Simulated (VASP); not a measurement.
# LaBi (Fm-3m) in VASP: a series of runs

Runs on LaBi. Level: PBEsol. Tasks: single point.

Everything below comes from runs of VASP 6.6.1. Logs are shortened: lines on timing, memory, paths and dates and some standing lists are left out, and cuts for length are marked.

## (1) The crystal as given

It takes space group Fm-3m (No. 225, cubic). The conventional cell has a = 6.565 Å, b = 6.565 Å, c = 6.565 Å, α = 90.00°, β = 90.00°, γ = 90.00°. La (site symmetry m-3m) has 6 Bi at 3.28 Å as nearest neighbours. Bi (site symmetry m-3m) is surrounded by 6 La at 3.28 Å.

## (2) Single point, PBEsol

Contents of INCAR:

```
SYSTEM = LaBi
PREC = Accurate ; ENCUT = 520
EDIFF = 1E-7 ; ISMEAR = -1
SIGMA = 0.05 ; LREAL = .FALSE.
LASPH = .TRUE. ; NELM = 80
ALGO = Normal ; ISIF = 2
LWAVE = .FALSE. ; LCHARG = .TRUE.
GGA = PS ; LELF = .TRUE.
LVHAR = .TRUE. ; NBANDS = 20
```

Contents of KPOINTS:

```
Automatic mesh
0
G
  7 7 7
  0 0 0
```

Contents of POSCAR:

```
LaBi
1.0
    0.0000000000      3.2825000000      3.2825000000
    3.2825000000      0.0000000000      3.2825000000
    3.2825000000      3.2825000000      0.0000000000
La Bi
1 1
Direct
    0.0000000000      0.0000000000      0.0000000000
    0.5000000000      0.5000000000      0.5000000000
```

Potentials or basis: VASP PAW PBE potentials, release 64 (La, Bi_d).

On the command line:

```bash
$ cat potpaw_PBE.64/La/POTCAR potpaw_PBE.64/Bi_d/POTCAR > POTCAR
$ mpirun -np 1 vasp_std > vasp.out
```

OUTCAR:

```text
SYSTEM = LaBi
   PREC = Accurate
   ENCUT = 520
   EDIFF = 1E-7
   ISMEAR = -1
   LREAL = .FALSE.
   LASPH = .TRUE.
   NELM = 80
   ISIF = 2
   GGA = PS

 ion  position               nearest neighbor table
   1  0.000  0.000  0.000-   2 3.28   2 3.28   2 3.28   2 3.28   2 3.28   2 3.28
   2  0.500  0.500  0.500-   1 3.28   1 3.28   1 3.28   1 3.28   1 3.28   1 3.28

  LATTYP: Found a face centered cubic cell.
 ALAT       =     6.5650000000

  Lattice vectors:

 A1 = (   0.0000000000,   3.2825000000,   3.2825000000)
 A2 = (   3.2825000000,   0.0000000000,   3.2825000000)
 A3 = (   3.2825000000,   3.2825000000,   0.0000000000)

Analysis of symmetry for initial positions (statically):
=====================================================================
 Subroutine PRICEL returns:
 Original cell was already a primitive cell.

 Routine SETGRP: Setting up the symmetry group for a
 face centered cubic supercell.

 Subroutine GETGRP returns: Found 48 space group operations
 (whereof 48 operations were pure point group operations)
 out of a pool of 48 trial point group operations.

The static configuration has the point symmetry O_h .

Analysis of symmetry for dynamics (positions and initial velocities):
=====================================================================
 Subroutine PRICEL returns:
 Original cell was already a primitive cell.

 Routine SETGRP: Setting up the symmetry group for a
 face centered cubic supercell.

 Subroutine GETGRP returns: Found 48 space group operations
 (whereof 48 operations were pure point group operations)
 out of a pool of 48 trial point group operations.

The dynamic configuration has the point symmetry O_h .

 Subroutine INISYM returns: Found 48 space group operations
 (whereof 48 operations are pure point group operations),
 and found     1 'primitive' translations

----------------------------------------------------------------------------------------

                                     Primitive cell

  volume of cell :      70.7366

  direct lattice vectors                    reciprocal lattice vectors
     0.000000000  3.282500000  3.282500000    -0.152322925  0.152322925  0.152322925
     3.282500000  0.000000000  3.282500000     0.152322925 -0.152322925  0.152322925
     3.282500000  3.282500000  0.000000000     0.152322925  0.152322925 -0.152322925

  length of vectors
     4.642156018  4.642156018  4.642156018     0.263831045  0.263831045  0.263831045

  position of ions in fractional coordinates (direct lattice)
     0.000000000  0.000000000  0.000000000
     0.500000000  0.500000000  0.500000000

  ion indices of the primitive-cell ions
   primitive index   ion index
                 1           1
                 2           2

----------------------------------------------------------------------------------------

 KPOINTS: Automatic mesh

Automatic generation of k-mesh.
 Grid dimensions read from file:
 generate k-points for:    7    7    7

 Generating k-lattice:

  Cartesian coordinates                     Fractional coordinates (reciprocal lattice)
    -0.021760418  0.021760418  0.021760418     0.142857143  0.000000000  0.000000000
     0.021760418 -0.021760418  0.021760418     0.000000000  0.142857143  0.000000000
     0.021760418  0.021760418 -0.021760418     0.000000000  0.000000000  0.142857143

  Length of vectors
     0.037690149  0.037690149  0.037690149

  Shift w.r.t. Gamma in fractional coordinates (k-lattice)
     0.000000000  0.000000000  0.000000000

 Subroutine IBZKPT returns following result:
 ===========================================

 Found     20 irreducible k-points:

 Following reciprocal coordinates:
            Coordinates               Weight
  0.000000  0.000000  0.000000      1.000000
  0.142857  0.000000  0.000000      8.000000
  0.285714  0.000000  0.000000      8.000000
  0.428571  0.000000  0.000000      8.000000
  0.142857  0.142857  0.000000      6.000000
  0.285714  0.142857  0.000000     24.000000
[... 12 lines left out ...]
 -0.428571  0.428571  0.142857     24.000000
 -0.285714  0.428571  0.142857     24.000000
   k-points           NKPTS =     20   k-points in BZ     NKDIM =     20   number of bands    NBANDS=     20
   number of dos      NEDOS =    301   number of ions     NIONS =      2
   total plane-waves  NPLWV =  46656
   dimension x,y,z NGX =    36 NGY =   36 NGZ =   36
   dimension x,y,z NGXF=    72 NGYF=   72 NGZF=   72
   ions per type =               1   1
   NGX,Y,Z   is equivalent  to a cutoff of  12.89, 12.89, 12.89 a.u.
   NGXF,Y,Z  is equivalent  to a cutoff of  25.78, 25.78, 25.78 a.u.
 SYSTEM =  LaBi
   PREC   = accura    normal or accurate (medium, high low for compatibility)
   ISTART =      0    job   : 0-new  1-cont  2-samecut
   ICHARG =      2    charge: 1-file 2-atom 10-const
   ISPIN  =      1    spin polarized calculation?
   LNONCOLLINEAR =      F non collinear calculations
   LSORBIT =      F    spin-orbit coupling
   LASPH  =      T    aspherical Exc in radial PAW
   ENCUT  =  520.0 eV  38.22 Ry    6.18 a.u.   8.63  8.63  8.63*2*pi/ulx,y,z
   NELM   =     80;   NELMIN=  2; NELMDL= -5     # of ELM steps
   EDIFF  = 0.1E-06   stopping-criterion for ELM
   LREAL  =      F    real-space projection
   EDIFFG = 0.1E-05   stopping-criterion for IOM
   NSW    =      0    number of steps for IOM
   IBRION =     -1    ionic relax: 0-MD 1-quasi-New 2-CG
   NFREE  =      0    steps in history (QN), initial steepest desc. (CG)
   ISIF   =      2    stress and relaxation
   ISYM   =      2    0-nonsym 1-usesym 2-fastsym
   POTIM  = 0.5000    time-step for ionic-motion
   TEBEG  =    0.0;   TEEND  =   0.0 temperature during run
   PSTRESS=    0.0 pullay stress
   NELECT =      26.0000    total number of electrons
   NUPDOWN=      -1.0000    fix difference up-down
   EMIN   =  10.00;   EMAX   =-10.00  energy-range for DOS
   EFERMI =   0.00;   METHOD = LEGACY
   ISMEAR =    -1;   SIGMA  =   0.05  broadening in eV -4-tet -1-fermi 0-gaus
   EFERMI_NEDOS =   21; number of points for ismear=-14 and -15
   IALGO  =     38    algorithm
   IMIX   =      4    mixing-type and parameters
     AMIX     =   0.40;   BMIX     =  1.00
     AMIX_MAG =   1.60;   BMIX_MAG =  1.00
  volume/ion in A,a.u.               =      35.37       238.68
  Fermi-wavevector in a.u.,A,eV,Ry     =   1.172694  2.216070 18.710871  1.375210
  Thomas-Fermi vector in A             =   2.309118
   LORBIT       =      0    0 simple, 1 ext, 2 COOP (PROOUT), +10 PAW based schemes
   GGA     = PS    functional components
   LHFCALC =     F    Hartree Fock is set to
   AEXX    =    0.0000 exact exchange contribution
   IVDW    =     0    specifies the selected vdW correction
   LEPSILON=     F    determine dielectric tensor
   LRPA    =     F    only Hartree local field effects (RPA)
 non-spin polarized calculation
  energy-cutoff  :      520.00
  volume of cell :       70.74
 maximum number of plane-waves:      1922
   NGX = 17   NGY = 17   NGZ = 17

 number of electron      25.9999996 magnetization

 Free energy of the ion-electron system (eV)
  ---------------------------------------------------
  ext. energy  EPLUGINS =         0.00000000
  ---------------------------------------------------
  free energy    TOTEN  =       -11.77719540 eV

  energy without entropy =      -11.77453435  energy(sigma->0) =      -11.77586487

 E-fermi :   6.7566     XC(G=0):  -9.7230

 val. band max:        6.6979964608   @ k =   0.1429   0.1429   0.0000
 cond. band min:       6.9382994424   @ k =   0.2857   0.2857   0.0000
 fundamental gap:      0.2403029816
 Fermi energy:         6.7565640016

 k-point     1 :       0.0000    0.0000    0.0000
  band No.  band energies     occupation
      1     -25.8795      2.00000
      2     -14.8172      2.00000
      3     -14.8172      2.00000
      4     -14.7642      2.00000
      5     -14.7642      2.00000
      6     -14.7642      2.00000
[... 12 lines left out ...]
     19       8.8196      0.00000
     20       9.0400      0.00000

 k-point     2 :       0.1429    0.0000    0.0000
  band No.  band energies     occupation
      1     -25.8763      2.00000
      2     -14.8208      2.00000
      3     -14.8208      2.00000
      4     -14.7641      2.00000
      5     -14.7630      2.00000
      6     -14.7630      2.00000
[... 12 lines left out ...]
     19       8.9140      0.00000
     20       9.0429      0.00000

 k-point     3 :       0.2857    0.0000    0.0000
  band No.  band energies     occupation
      1     -25.8693      2.00000
      2     -14.8291      2.00000
      3     -14.8291      2.00000
      4     -14.7640      2.00000
      5     -14.7603      2.00000
      6     -14.7603      2.00000
[... 12 lines left out ...]
     19       8.9648      0.00000
     20       9.0473      0.00000

 k-point     4 :       0.4286    0.0000    0.0000
  band No.  band energies     occupation
      1     -25.8636      2.00000
      2     -14.8359      2.00000
      3     -14.8359      2.00000
      4     -14.7641      2.00000
      5     -14.7580      2.00000
      6     -14.7580      2.00000
[... 12 lines left out ...]
     19       9.0093      0.00000
     20       9.0514      0.00000

 k-point     5 :       0.1429    0.1429    0.0000
  band No.  band energies     occupation
      1     -25.8754      2.00000
      2     -14.8253      2.00000
      3     -14.8162      2.00000
      4     -14.7649      2.00000
      5     -14.7623      2.00000
      6     -14.7623      2.00000
[... 12 lines left out ...]
     19       8.8961      0.00000
     20       9.0836      0.00000

 k-point     6 :       0.2857    0.1429    0.0000
  band No.  band energies     occupation
      1     -25.8699      2.00000
      2     -14.8300      2.00000
      3     -14.8193      2.00000
      4     -14.7649      2.00000
      5     -14.7602      2.00000
      6     -14.7597      2.00000
[... 12 lines left out ...]
     19       8.9430      0.00000
     20       9.0740      0.00000

 k-point     7 :       0.4286    0.1429    0.0000
  band No.  band energies     occupation
      1     -25.8640      2.00000
      2     -14.8316      2.00000
      3     -14.8279      2.00000
      4     -14.7638      2.00000
      5     -14.7587      2.00000
      6     -14.7572      2.00000
[... 12 lines left out ...]
     19       8.9972      0.00000
     20       9.0505      0.00000
[... 185 lines left out ...]
 k-point    16 :      -0.4286    0.4286    0.0000
  band No.  band energies     occupation
      1     -25.8602      2.00000
      2     -14.8163      2.00000
      3     -14.8063      2.00000
      4     -14.7668      2.00000
      5     -14.7535      2.00000
      6     -14.7529      2.00000
[... 12 lines left out ...]
     19       9.0016      0.00000
     20       9.1478      0.00000

 k-point    17 :       0.4286    0.2857    0.1429
  band No.  band energies     occupation
      1     -25.8652      2.00000
      2     -14.8305      2.00000
      3     -14.8187      2.00000
      4     -14.7645      2.00000
      5     -14.7583      2.00000
      6     -14.7575      2.00000
[... 12 lines left out ...]
     19       8.9807      0.00000
     20       9.0594      0.00000

 k-point    18 :      -0.4286    0.2857    0.1429
  band No.  band energies     occupation
      1     -25.8614      2.00000
      2     -14.8308      2.00000
      3     -14.8184      2.00000
      4     -14.7624      2.00000
      5     -14.7589      2.00000
      6     -14.7552      2.00000
[... 12 lines left out ...]
     19       9.0014      0.00000
     20       9.0304      0.00000

 k-point    19 :      -0.4286    0.4286    0.1429
  band No.  band energies     occupation
      1     -25.8606      2.00000
      2     -14.8216      2.00000
      3     -14.8091      2.00000
      4     -14.7654      2.00000
      5     -14.7560      2.00000
      6     -14.7530      2.00000
[... 12 lines left out ...]
     19       8.9997      0.00000
     20       9.0801      0.00000

 k-point    20 :      -0.2857    0.4286    0.1429
  band No.  band energies     occupation
      1     -25.8599      2.00000
      2     -14.8275      2.00000
      3     -14.8088      2.00000
      4     -14.7622      2.00000
      5     -14.7590      2.00000
      6     -14.7530      2.00000
[... 12 lines left out ...]
     19       9.0019      0.00000
     20       9.0287      0.00000

------------------------ aborting loop because EDIFF is reached ----------------------------------------

  FORCE on cell =-STRESS in cart. coord.  units (eV):
  Direction    XX          YY          ZZ          XY          YZ          ZX
  --------------------------------------------------------------------------------------
  -------------------------------------------------------------------------------------
  Total       -0.1180326     -0.1180326     -0.1180326      0.0000000      0.0000000     -0.0000000
  in kB       -2.6734270     -2.6734270     -2.6734270      0.0000000      0.0000000     -0.0000000
  external PRESSURE =      -2.6734270 kB  Pullay stress =       0.0000000 kB

 VOLUME and BASIS-vectors are now :
 -----------------------------------------------------------------------------
  energy-cutoff  :      520.00
  volume of cell :       70.74
      direct lattice vectors                 reciprocal lattice vectors
     0.000000000  3.282500000  3.282500000    -0.152322925  0.152322925  0.152322925
     3.282500000  0.000000000  3.282500000     0.152322925 -0.152322925  0.152322925
     3.282500000  3.282500000  0.000000000     0.152322925  0.152322925 -0.152322925

 POSITION                                       TOTAL-FORCE (eV/Angst)
 -----------------------------------------------------------------------------------
      0.00000      0.00000      0.00000        -0.000000     -0.000000     -0.000000
      3.28250      3.28250      3.28250         0.000000      0.000000      0.000000
 -----------------------------------------------------------------------------------
    total drift:                                0.000000      0.000000      0.000000

  FREE ENERGIE OF THE ION-ELECTRON SYSTEM (eV)
  ---------------------------------------------------
  free  energy   TOTEN  =       -11.7771953985 eV

  energy  without entropy=      -11.7745343477  energy(sigma->0) =      -11.77586487
```

It took 29 s on 1 thread of Intel Xeon Platinum 8488C (Sapphire Rapids), shared host; peak memory 0.22 GiB.

What came out:

| Property | Result |
| --- | --- |
| Free energy | -11.7772 eV |
| Pressure | -0.3 GPa |
| Band gap on the k mesh | none (metal or under the smearing width) |

Levels at points of the mesh, in eV from the Fermi level:
| k point | band 9 | band 10 | band 11 | band 12 | band 13 | band 14 | band 15 | band 16 | band 17 | band 18 |
| --- | --- | --- | --- | --- | --- | --- | --- | --- | --- | --- |
| (0.00, 0.00, 0.00) | -16.27 | -10.45 | 0.32 | 0.32 | 0.32 | 1.25 | 1.25 | 1.25 | 1.89 | 2.06 |

Caveat: the PAW data sets were made with another functional, which shifts forces and pressure a little; spin-orbit coupling is left out, which moves the levels of the heavy elements.

(Part 1 of 3 ends here.)
